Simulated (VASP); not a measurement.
# HfO2: convergence with the k-mesh and speed settings, part 4 of 4

A convergence test on HfO2: the k-mesh and speed settings. The series runs use r2SCAN. The start is a computed cell from the Materials Project.

VASP 6.6.1; r2SCAN; plane waves and PAW (Hf_pv, O).

Still holding for the runs below: Spin-orbit coupling is off here; with elements this heavy it splits and shifts levels by tenths of an eV or more.

So far. Step 17 (Speed settings: LREAL = Auto): Against the first of the series the energy moves by -0.44 meV an atom and the pressure by -0.08 GPa, after 15 cycles in 18 s. Step 18 (Speed settings: NSIM = 1): Against the first of the series the energy stays within 0.01 meV an atom and the pressure within 0.01 GPa, after 15 cycles in 15 s.

### 19. Speed settings: NSIM = 8

Contents of INCAR:

```
SYSTEM = HfO2
PREC = Accurate
ENCUT = 520
EDIFF = 1E-06
NELM = 100
ISMEAR = -1
SIGMA = 0.05
LREAL = .FALSE.
ALGO = Normal
METAGGA = R2SCAN
LASPH = .TRUE.
NBANDS = 28
LORBIT = 11
LWAVE = .FALSE.
LCHARG = .FALSE.
KPAR = 8
ISIF = 2
NSIM = 8
```

Contents of POSCAR:

```
HfO2
1.0
    3.5580193300      0.0000000000      0.0000000000
    0.0000000000      3.5580193300      0.0000000000
    0.0000000000      0.0000000000      5.1718612100
Hf O
2 4
Direct
    0.5000000000      0.5000000000      0.5000000000
    0.0000000000      0.0000000000      0.0000000000
    0.0000000000      0.5000000000      0.6972078800
    0.5000000000      0.0000000000      0.8027921200
    0.5000000000      0.0000000000      0.3027921200
    0.0000000000      0.5000000000      0.1972078800
```

Contents of KPOINTS:

```
Automatic mesh
0
Gamma
6 6 5
0 0 0
```

PAW data sets: Hf_pv and O (PBE family, release 64).

On the command line:

```
> mpirun -np 8 vasp_std
```

Output:

```text
[... set-up lines as in an earlier step ...]
 entering main loop
       N       E                     dE             d eps       ncg     rms          rms(c)
DAV:   1     0.127600384143E+03    0.12760E+03   -0.26959E+04  1680   0.161E+03
DAV:   2    -0.152900144736E+03   -0.28050E+03   -0.27624E+03  2064   0.347E+02
DAV:   3    -0.161011631238E+03   -0.81115E+01   -0.81041E+01  2376   0.606E+01
DAV:   4    -0.161055679325E+03   -0.44048E-01   -0.44046E-01  2064   0.487E+00
[...]
DAV:  12    -0.137305078061E+03    0.10879E-04   -0.25593E-05  2100   0.344E-02    0.127E-01
DAV:  13    -0.137305079652E+03   -0.15908E-05   -0.13845E-05  2124   0.259E-02    0.106E-02
DAV:  14    -0.137305079750E+03   -0.98203E-07   -0.37499E-07  1320   0.466E-03
   1 F= -.13730508E+03 E0= -.13730508E+03  d E =-.509448E-10
```

Wall time 15 s (8 MPI ranks of Intel Xeon 6975P-C (Granite Rapids), shared host); peak memory 1.7 GiB.

OUTCAR, selected parts (step 19):

```text
  Total        0.2283232      0.2283232      0.0713009      0.0000000      0.0000000      0.0000000
  in kB        5.5872381      5.5872381      1.7447863      0.0000000      0.0000000      0.0000000
  external PRESSURE =       4.3064208 kB  Pullay stress =       0.0000000 kB

 POSITION                                       TOTAL-FORCE (eV/Angst)
 -----------------------------------------------------------------------------------
      1.77901      1.77901      2.58593        -0.000000     -0.000000      0.000000
      0.00000      0.00000      0.00000         0.000000     -0.000000      0.000000
      0.00000      1.77901      3.60586        -0.000000     -0.000000     -0.002758
      1.77901      0.00000      4.15193         0.000000     -0.000000      0.002758
      1.77901      0.00000      1.56600         0.000000     -0.000000      0.002758
      0.00000      1.77901      1.01993        -0.000000      0.000000     -0.002758
 -----------------------------------------------------------------------------------
    total drift:                                0.000000      0.000000      0.000000

  FREE ENERGIE OF THE ION-ELECTRON SYSTEM (eV)
  ---------------------------------------------------
  free  energy   TOTEN  =      -137.3050797499 eV

  energy  without entropy=     -137.3050797498  energy(sigma->0) =     -137.30507975

[... 2 parts as in an earlier step ...]

[... 1 further part left out ...]
[key lines of the parts left out:]
E-fermi :   4.2315
```

Against the first of the series the energy stays within 0.01 meV an atom; the pressure moves by -0.03 GPa, after 14 cycles in 15 s.

### 20. Speed settings: ALGO = Fast

Changes to INCAR since step 19:

```diff
@@ -8,3 +8,3 @@
 LREAL = .FALSE.
-ALGO = Normal
+ALGO = Fast
 METAGGA = R2SCAN
@@ -17,2 +17 @@
 ISIF = 2
-NSIM = 8
```

POSCAR is that of step 19.

KPOINTS is that of step 19.

On the command line:

```
> mpirun -np 8 vasp_std
```

Output:

```text
[... set-up lines as in an earlier step ...]
 entering main loop
       N       E                     dE             d eps       ncg     rms          rms(c)
[... 5 cycles as in an earlier step ...]
RMM:   6    -0.136545470780E+03    0.24511E+02   -0.30188E+01  1714   0.277E+01    0.557E+01
RMM:   7    -0.138032255728E+03   -0.14868E+01   -0.18531E+01  1794   0.192E+01    0.299E+01
RMM:   8    -0.139160673715E+03   -0.11284E+01   -0.22516E+01  1703   0.246E+01    0.257E+01
RMM:   9    -0.137302609918E+03    0.18581E+01   -0.86416E+00  1766   0.152E+01    0.253E+00
[...]
RMM:  18    -0.137305080701E+03    0.24215E-05   -0.64615E-06  1707   0.127E-02    0.325E-02
RMM:  19    -0.137305080291E+03    0.40991E-06   -0.20406E-05  1812   0.215E-02    0.966E-03
RMM:  20    -0.137305079796E+03    0.49490E-06   -0.19045E-06  1369   0.749E-03
   1 F= -.13730508E+03 E0= -.13730508E+03  d E =-.525815E-10
```

Wall time 24 s (8 MPI ranks); peak memory 1.7 GiB; 3.1 min of CPU time.

From OUTCAR (step 20):

```text
  Total        0.2249106      0.2249106      0.0680032      0.0000000      0.0000000     -0.0000000
  in kB        5.5037286      5.5037286      1.6640889      0.0000000      0.0000000     -0.0000000
  external PRESSURE =       4.2238487 kB  Pullay stress =       0.0000000 kB

 POSITION                                       TOTAL-FORCE (eV/Angst)
 -----------------------------------------------------------------------------------
      1.77901      1.77901      2.58593         0.000000      0.000000     -0.000000
      0.00000      0.00000      0.00000        -0.000000      0.000000     -0.000000
      0.00000      1.77901      3.60586        -0.000000      0.000000     -0.003037
      1.77901      0.00000      4.15193         0.000000      0.000000      0.003037
      1.77901      0.00000      1.56600         0.000000      0.000000      0.003037
      0.00000      1.77901      1.01993        -0.000000      0.000000     -0.003037
 -----------------------------------------------------------------------------------
    total drift:                                0.000000      0.000000      0.000000

  FREE ENERGIE OF THE ION-ELECTRON SYSTEM (eV)
  ---------------------------------------------------
  free  energy   TOTEN  =      -137.3050797957 eV

  energy  without entropy=     -137.3050797957  energy(sigma->0) =     -137.30507980

[... 2 parts as in an earlier step ...]

[... 1 further part left out ...]
[key lines of the parts left out:]
E-fermi :   4.2300
```

Against the first of the series the energy stays within 0.01 meV an atom; the pressure moves by -0.04 GPa, after 20 cycles in 24 s.

### 21. Speed settings: ISYM = 0

Changes to INCAR since step 20:

```diff
@@ -8,3 +8,3 @@
 LREAL = .FALSE.
-ALGO = Fast
+ALGO = Normal
 METAGGA = R2SCAN
@@ -17 +17,2 @@
 ISIF = 2
+ISYM = 0
```

POSCAR is that of step 20.

KPOINTS is that of step 20.

On the command line:

```
> mpirun -np 8 vasp_std
```

Output:

```text
[... set-up lines as in an earlier step ...]
 entering main loop
       N       E                     dE             d eps       ncg     rms          rms(c)
DAV:   1     0.175791704630E+03    0.17579E+03   -0.26199E+04  5160   0.162E+03
DAV:   2    -0.147319419512E+03   -0.32311E+03   -0.31474E+03  6624   0.393E+02
DAV:   3    -0.160920752320E+03   -0.13601E+02   -0.13563E+02  6276   0.753E+01
DAV:   4    -0.161054928109E+03   -0.13418E+00   -0.13409E+00  6868   0.824E+00
[...]
DAV:  13    -0.137305081176E+03    0.60311E-05   -0.36726E-05  6568   0.363E-02    0.562E-02
DAV:  14    -0.137305080020E+03    0.11565E-05   -0.29987E-06  5556   0.116E-02    0.253E-02
DAV:  15    -0.137305080164E+03   -0.14447E-06   -0.10443E-06  3476   0.569E-03
   1 F= -.13730508E+03 E0= -.13730508E+03  d E =-.479473E-10
```

Run time: 36 s. Hardware: 8 MPI ranks; peak memory 2.2 GiB.

Parts of OUTCAR (step 21):

```text
  Total        0.2278215      0.2277911      0.0706994      0.0000002      0.0000024     -0.0000003
  in kB        5.5749616      5.5742167      1.7300665      0.0000041      0.0000581     -0.0000079
  external PRESSURE =       4.2930816 kB  Pullay stress =       0.0000000 kB

 POSITION                                       TOTAL-FORCE (eV/Angst)
 -----------------------------------------------------------------------------------
      1.77901      1.77901      2.58593        -0.000111     -0.000000      0.000006
      0.00000      0.00000      0.00000        -0.000111      0.000002     -0.000005
      0.00000      1.77901      3.60586         0.000109     -0.000001     -0.002757
      1.77901      0.00000      4.15193         0.000110      0.000002      0.002742
      1.77901      0.00000      1.56600         0.000005     -0.000003      0.002757
      0.00000      1.77901      1.01993        -0.000001     -0.000000     -0.002744
 -----------------------------------------------------------------------------------
    total drift:                               -0.000003      0.000000     -0.000006

  FREE ENERGIE OF THE ION-ELECTRON SYSTEM (eV)
  ---------------------------------------------------
  free  energy   TOTEN  =      -137.3050801641 eV

  energy  without entropy=     -137.3050801640  energy(sigma->0) =     -137.30508016

[... 1 part as in an earlier step ...]

[... 2 further parts left out ...]
[key lines of the parts left out:]
E-fermi :   4.2346
```

Against the first of the series the energy stays within 0.01 meV an atom; the pressure moves by -0.03 GPa, after 15 cycles in 36 s.

### 22. Speed settings: PREC = Normal

Changes to INCAR since step 21:

```diff
@@ -1,3 +1,3 @@
 SYSTEM = HfO2
-PREC = Accurate
+PREC = Normal
 ENCUT = 520
@@ -17,2 +17 @@
 ISIF = 2
-ISYM = 0
```

POSCAR is that of step 21.

KPOINTS is that of step 21.

On the command line:

```
> mpirun -np 8 vasp_std
```

Output:

```text
[... set-up lines as in an earlier step ...]
 entering main loop
       N       E                     dE             d eps       ncg     rms          rms(c)
DAV:   1     0.181950505546E+03    0.18195E+03   -0.25955E+04  1680   0.161E+03
DAV:   2    -0.146789760592E+03   -0.32874E+03   -0.31958E+03  2148   0.398E+02
DAV:   3    -0.160913847020E+03   -0.14124E+02   -0.14078E+02  2016   0.766E+01
DAV:   4    -0.161055431231E+03   -0.14158E+00   -0.14148E+00  2248   0.846E+00
[...]
DAV:  13    -0.137305529689E+03    0.64059E-05   -0.34713E-05  2152   0.356E-02    0.567E-02
DAV:  14    -0.137305528381E+03    0.13083E-05   -0.30547E-06  1808   0.116E-02    0.260E-02
DAV:  15    -0.137305528392E+03   -0.11809E-07   -0.12591E-06  1152   0.622E-03
   1 F= -.13730553E+03 E0= -.13730553E+03  d E =-.487673E-10
```

Run time: 9.6 s. Hardware: 8 MPI ranks; peak memory 1.3 GiB.

OUTCAR, selected parts (step 22):

```text
  Total        0.2304909      0.2304909      0.0688738      0.0000000      0.0000000      0.0000000
  in kB        5.6402822      5.6402822      1.6853924      0.0000000      0.0000000      0.0000000
  external PRESSURE =       4.3219856 kB  Pullay stress =       0.0000000 kB

 POSITION                                       TOTAL-FORCE (eV/Angst)
 -----------------------------------------------------------------------------------
      1.77901      1.77901      2.58593         0.000000     -0.000000      0.000000
      0.00000      0.00000      0.00000        -0.000000      0.000000      0.000000
      0.00000      1.77901      3.60586        -0.000000     -0.000000      0.007543
      1.77901      0.00000      4.15193        -0.000000      0.000000     -0.007543
      1.77901      0.00000      1.56600         0.000000     -0.000000     -0.007543
      0.00000      1.77901      1.01993        -0.000000     -0.000000      0.007543
 -----------------------------------------------------------------------------------
    total drift:                                0.000000      0.000000      0.000000

  FREE ENERGIE OF THE ION-ELECTRON SYSTEM (eV)
  ---------------------------------------------------
  free  energy   TOTEN  =      -137.3055283925 eV

  energy  without entropy=     -137.3055283924  energy(sigma->0) =     -137.30552839

[... 2 parts as in an earlier step ...]

[... 1 further part left out ...]
[key lines of the parts left out:]
E-fermi :   4.2336
```

Against the first of the series the energy moves by -0.07 meV an atom and the pressure by -0.03 GPa, after 15 cycles in 9.6 s.

### 23. Speed settings: LPLANE off

Changes to INCAR since step 22:

```diff
@@ -1,3 +1,3 @@
 SYSTEM = HfO2
-PREC = Normal
+PREC = Accurate
 ENCUT = 520
@@ -17 +17,2 @@
 ISIF = 2
+LPLANE = .FALSE.
```

POSCAR is that of step 22.

KPOINTS is that of step 22.

On the command line:

```
> mpirun -np 8 vasp_std
```

Output:

```text
[... set-up lines as in an earlier step ...]
 entering main loop
       N       E                     dE             d eps       ncg     rms          rms(c)
[... 15 cycles as in an earlier step ...]
   1 F= -.13730508E+03 E0= -.13730508E+03  d E =-.490235E-10
```

The job ended after 16 s (8 MPI ranks; peak memory 1.6 GiB).

From OUTCAR (step 23):

```text
[... 6 parts as in an earlier step ...]

[... 1 further part left out ...]
[key lines of the parts left out:]
E-fermi :   4.2335
```

Against the first of the series the energy stays within 0.01 meV an atom; the pressure moves by -0.03 GPa, after 15 cycles in 16 s.

### 24. The speed settings series as a table

This step: convergence of r2SCAN results with the speed; plane waves and PAW (VASP 6.6.1).

No new run; the numbers come from the runs before.

Differences are taken from the run with PREC = Normal. Results of the series, by row:

```csv
setting,status,energy less the reference (meV/atom),pressure (GPa),largest force difference (meV/Å),gap (eV),SCF cycles,wall time (s)
"KPAR = 1, NCORE = 1",converged,0.07474,0.4583,10.24,5.302,14,13.8
"KPAR = 1, NCORE = 2",converged,0.07475,0.4274,10.31,5.301,15,12.4
"KPAR = 1, NCORE = 8",converged,0.07475,0.4274,10.31,5.301,15,16.2
"KPAR = 2, NCORE = 1",converged,0.07475,0.4274,10.31,5.301,15,13.2
"KPAR = 2, NCORE = 4",converged,0.07475,0.4274,10.31,5.301,15,12.8
"KPAR = 8, NCORE = 1",converged,0.07475,0.4274,10.31,5.301,15,15.6
LREAL = Auto,converged,-0.3608,0.3828,5.982,5.301,15,18.2
NSIM = 1,converged,0.07476,0.4535,10.3,5.302,15,14.6
NSIM = 8,converged,0.07477,0.4306,10.3,5.301,14,15
ALGO = Fast,converged,0.07476,0.4224,10.58,5.301,20,24
ISYM = 0,converged,0.0747,0.4293,10.3,5.301,15,36
PREC = Normal,converged,0,0.4322,0,5.301,15,9.6
LPLANE = .FALSE.,converged,0.07475,0.4274,10.31,5.301,15,16.4
```

### 25. Outcome

```yaml
k_mesh_from_which_the_energy_stays_within_10_mev_atom_of_the_reference: 3 3 2
k_mesh_from_which_the_energy_stays_within_1_mev_atom_of_the_reference: 4 4 3
k_mesh_from_which_the_pressure_stays_within_0p2_gpa_of_the_reference: 3 3 3
spread_of_the_pressure_over_the_k_mesh: 1.21 GPa
spread_of_the_energy_over_the_k_mesh: 42.6 meV/atom
fastest_of_the_speed_settings: PREC = Normal (9.6 s)
slowest_of_the_speed_settings: ISYM = 0 (36 s)
spread_of_the_pressure_over_the_speed_settings: 0.0755 GPa
spread_of_the_energy_over_the_speed_settings: 0.436 meV/atom
```

What this shows: From 4 4 3 on, the energy stays within 1 meV an atom of the reference, at 15 % of its time. The pressure holds within 0.2 GPa from 3 3 3 on. Among the speed settings, LREAL = Auto moves the energy most against PREC = Normal (-0.4 meV an atom, 6.0 meV/Å in forces), and LREAL = Auto the pressure (-0.05 GPa). No setting beats the 9.6 s of PREC = Normal by a fifth or more; the slowest converged run is ISYM = 0, at 36 s. On a shared host such times are rough. Differences are taken from the run with 12 12 8, which is itself not the exact limit. The run at 2 2 2 is over 30 meV an atom or 2 GPa off and describes the material poorly.

[Lines on the potential files, build, host, timing and source positions are cut from VASP's logs without a mark.]

[Logs are printed without paths, hosts, clocks, repeated set-up lines and the standing remarks that a program may print on its own settings, such as how far it seeks lower states.]

[Hosts, paths, dates, database ids (printed as entryN), source tags and the programs' standing remarks are cut or masked in the printed files.]

[A measured line is paired with the nearest computed mode of its activity, which favours agreement.]

[In band tables of VASP the shares of atoms and orbitals are scaled to a sum of 1 inside the atoms' spheres.]
